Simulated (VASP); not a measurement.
# Ir3Rh (Pm-3m) in VASP: single point with PBEsol

Aim: the single point of Ir3Rh with PBEsol.

All numbers are computed with VASP 6.6.1; they aren't measurements. Logs are shortened: lines on timing, memory, paths and dates and some standing lists are left out, and cuts for length are marked.

**1. The crystal as given**

Symmetry: Pm-3m, No. 221, cubic system. The conventional cell has a = 3.840 Å, b = 3.840 Å, c = 3.840 Å, α = 90.00°, β = 90.00°, γ = 90.00°. Around Ir (site symmetry 4/mmm) lie 8 Ir at 2.72 Å and 4 Rh at 2.72 Å. Rh (site symmetry m-3m) is surrounded by 12 Ir at 2.72 Å.

The cell comes from a database or a generator and needn't be the stable form of this composition.

**2. Single point, PBEsol**

INCAR

```
SYSTEM = Ir3Rh
PREC = Accurate ; ENCUT = 520
EDIFF = 1E-6 ; ISMEAR = -1
SIGMA = 0.15 ; LREAL = .FALSE.
LASPH = .TRUE. ; NELM = 100
ALGO = Normal ; ISIF = 2
LWAVE = .FALSE. ; LCHARG = .FALSE.
GGA = PS ; NBANDS = 29
```

KPOINTS

```
regular mesh
0
G
  7 7 7
  0 0 0
```

POSCAR

```
Ir3Rh
1.0
    3.8403400000      0.0000000000      0.0000000000
    0.0000000000      3.8403400000      0.0000000000
    0.0000000000      0.0000000000      3.8403400000
Ir Rh
3 1
Direct
    0.5000000000      0.0000000000      0.5000000000
    0.0000000000      0.5000000000      0.5000000000
    0.5000000000      0.5000000000      0.0000000000
    0.0000000000      0.0000000000      0.0000000000
```

Potentials or basis: VASP PAW PBE potentials, release 64 (Ir, Rh_pv).

The run is started by

```
> cat potpaw_PBE.64/Ir/POTCAR potpaw_PBE.64/Rh_pv/POTCAR > POTCAR
> mpirun -np 1 vasp_std > vasp.out
```

OUTCAR:

```text
SYSTEM = Ir3Rh
   PREC = Accurate
   ENCUT = 520
   EDIFF = 1E-6
   ISMEAR = -1
   LREAL = .FALSE.
   LASPH = .TRUE.
   NELM = 100
   ISIF = 2
   GGA = PS

 ion  position               nearest neighbor table
   1  0.500  0.000  0.500-   2 2.72   3 2.72   4 2.72   3 2.72   4 2.72   2 2.72   3 2.72   3 2.72
                             2 2.72   4 2.72   4 2.72   2 2.72
   2  0.000  0.500  0.500-   1 2.72   3 2.72   4 2.72   3 2.72   4 2.72   1 2.72   4 2.72   4 2.72
                             1 2.72   3 2.72   3 2.72   1 2.72
   3  0.500  0.500  0.000-   1 2.72   2 2.72   4 2.72   1 2.72   2 2.72   1 2.72   4 2.72   1 2.72
                             2 2.72   4 2.72   2 2.72   4 2.72
   4  0.000  0.000  0.000-   1 2.72   2 2.72   3 2.72   1 2.72   2 2.72   2 2.72   3 2.72   2 2.72
                             1 2.72   3 2.72   1 2.72   3 2.72

  LATTYP: Found a simple cubic cell.
 ALAT       =     3.8403400000

  Lattice vectors:

 A1 = (   3.8403400000,   0.0000000000,   0.0000000000)
 A2 = (   0.0000000000,   3.8403400000,   0.0000000000)
 A3 = (   0.0000000000,   0.0000000000,   3.8403400000)

Analysis of symmetry for initial positions (statically):
=====================================================================
 Subroutine PRICEL returns:
 Original cell was already a primitive cell.

 Routine SETGRP: Setting up the symmetry group for a
 simple cubic supercell.

 Subroutine GETGRP returns: Found 48 space group operations
 (whereof 48 operations were pure point group operations)
 out of a pool of 48 trial point group operations.

The static configuration has the point symmetry O_h .

Analysis of symmetry for dynamics (positions and initial velocities):
=====================================================================
 Subroutine PRICEL returns:
 Original cell was already a primitive cell.

 Routine SETGRP: Setting up the symmetry group for a
 simple cubic supercell.

 Subroutine GETGRP returns: Found 48 space group operations
 (whereof 48 operations were pure point group operations)
 out of a pool of 48 trial point group operations.

The dynamic configuration has the point symmetry O_h .

 Subroutine INISYM returns: Found 48 space group operations
 (whereof 48 operations are pure point group operations),
 and found     1 'primitive' translations

[... 91 lines left out ...]
   ENCUT  =  520.0 eV  38.22 Ry    6.18 a.u.   7.14  7.14  7.14*2*pi/ulx,y,z
   NELM   =    100;   NELMIN=  2; NELMDL= -5     # of ELM steps
   EDIFF  = 0.1E-05   stopping-criterion for ELM
   LREAL  =      F    real-space projection
   EDIFFG = 0.1E-04   stopping-criterion for IOM
   NSW    =      0    number of steps for IOM
   IBRION =     -1    ionic relax: 0-MD 1-quasi-New 2-CG
   NFREE  =      0    steps in history (QN), initial steepest desc. (CG)
   ISIF   =      2    stress and relaxation
   ISYM   =      2    0-nonsym 1-usesym 2-fastsym
   POTIM  = 0.5000    time-step for ionic-motion
   TEBEG  =    0.0;   TEEND  =   0.0 temperature during run
   PSTRESS=    0.0 pullay stress
   NELECT =      42.0000    total number of electrons
   NUPDOWN=      -1.0000    fix difference up-down
   EMIN   =  10.00;   EMAX   =-10.00  energy-range for DOS
   EFERMI =   0.00;   METHOD = LEGACY
   ISMEAR =    -1;   SIGMA  =   0.15  broadening in eV -4-tet -1-fermi 0-gaus
   EFERMI_NEDOS =   21; number of points for ismear=-14 and -15
   IALGO  =     38    algorithm
   IMIX   =      4    mixing-type and parameters
     AMIX     =   0.40;   BMIX     =  1.00
     AMIX_MAG =   1.60;   BMIX_MAG =  1.00
  volume/ion in A,a.u.               =      14.16        95.55
  Fermi-wavevector in a.u.,A,eV,Ry     =   1.481795  2.800187 29.874553  2.195718
  Thomas-Fermi vector in A             =   2.595661
   LORBIT       =      0    0 simple, 1 ext, 2 COOP (PROOUT), +10 PAW based schemes
   GGA     = PS    functional components
   LHFCALC =     F    Hartree Fock is set to
   AEXX    =    0.0000 exact exchange contribution
   IVDW    =     0    specifies the selected vdW correction
   LEPSILON=     F    determine dielectric tensor
   LRPA    =     F    only Hartree local field effects (RPA)
 non-spin polarized calculation
  energy-cutoff  :      520.00
  volume of cell :       56.64
 maximum number of plane-waves:      1539
 NGX is ok and might be reduce to    30
   NGX = 15   NGY = 15   NGZ = 15

 number of electron      42.0000011 magnetization

 Free energy of the ion-electron system (eV)
  ---------------------------------------------------
  ext. energy  EPLUGINS =         0.00000000
  ---------------------------------------------------
  free energy    TOTEN  =       -37.77881862 eV

  energy without entropy =      -37.44493259  energy(sigma->0) =      -37.61187560

 E-fermi :  10.4099     XC(G=0): -14.0858

 val. band max:       10.4045231177   @ k =   0.4286   0.1429   0.1429
 cond. band min:      10.4977378641   @ k =   0.4286   0.0000   0.0000
 fundamental gap:      0.0932147464
 Fermi energy:        10.4099460685

 k-point     1 :       0.0000    0.0000    0.0000
  band No.  band energies     occupation
      1     -36.5265      2.00000
      2     -36.5265      2.00000
      3     -36.5265      2.00000
      4       0.0325      2.00000
      5       2.9231      2.00000
      6       3.0836      2.00000
[... 629 lines left out ...]
     28      17.5151      0.00000
     29      17.5151      0.00000

------------------------ aborting loop because EDIFF is reached ----------------------------------------

  FORCE on cell =-STRESS in cart. coord.  units (eV):
  Direction    XX          YY          ZZ          XY          YZ          ZX
  --------------------------------------------------------------------------------------
  -------------------------------------------------------------------------------------
  Total       -1.7436097     -1.7436097     -1.7436097      0.0000000     -0.0000000      0.0000000
  in kB      -49.3231531    -49.3231531    -49.3231531      0.0000000     -0.0000000      0.0000000
  external PRESSURE =     -49.3231531 kB  Pullay stress =       0.0000000 kB

 VOLUME and BASIS-vectors are now :
 -----------------------------------------------------------------------------
  energy-cutoff  :      520.00
  volume of cell :       56.64
      direct lattice vectors                 reciprocal lattice vectors
     3.840340000  0.000000000  0.000000000     0.260393611  0.000000000  0.000000000
     0.000000000  3.840340000  0.000000000     0.000000000  0.260393611  0.000000000
     0.000000000  0.000000000  3.840340000     0.000000000  0.000000000  0.260393611

 POSITION                                       TOTAL-FORCE (eV/Angst)
 -----------------------------------------------------------------------------------
      1.92017      0.00000      1.92017         0.000000      0.000000      0.000000
      0.00000      1.92017      1.92017         0.000000      0.000000      0.000000
      1.92017      1.92017      0.00000         0.000000      0.000000      0.000000
      0.00000      0.00000      0.00000         0.000000      0.000000      0.000000
 -----------------------------------------------------------------------------------
    total drift:                                0.000000      0.000000     -0.000000

  FREE ENERGIE OF THE ION-ELECTRON SYSTEM (eV)
  ---------------------------------------------------
  free  energy   TOTEN  =       -37.7788186159 eV

  energy  without entropy=      -37.4449325911  energy(sigma->0) =      -37.61187560
```

stdout:

```text
POSCAR found type information on POSCAR IrRh
 POSCAR found :  2 types and       4 ions
 scaLAPACK will be used
 -----------------------------------------------------------------------------
|                                                                             |
|                                                                             |
|     You enforced a specific xc type in the INCAR file but a different       |
|     I HOPE YOU KNOW WHAT YOU ARE DOING!                                     |
|                                                                             |
 -----------------------------------------------------------------------------

 LDA part: xc-table for (Slater+PW92), standard interpolation
 POSCAR, INCAR and KPOINTS ok, starting setup
 FFT: planning ... GRIDC
 FFT: planning ... GRID_SOFT
 FFT: planning ... GRID
 WAVECAR not read
 entering main loop
```

Run time: 51 s. Hardware: 1 thread of AMD EPYC 7R13, shared host; peak memory 0.15 GiB.

Results:

```yaml
Free_energy: -37.7788 eV
Pressure: -4.9 GPa
Band_gap_on_the_k_mesh: none (metal or under the smearing width)
```

Caveat: the PAW data sets were made with another functional, which shifts forces and pressure a little. Spin-orbit coupling is left out, which matters for the levels of Ir.
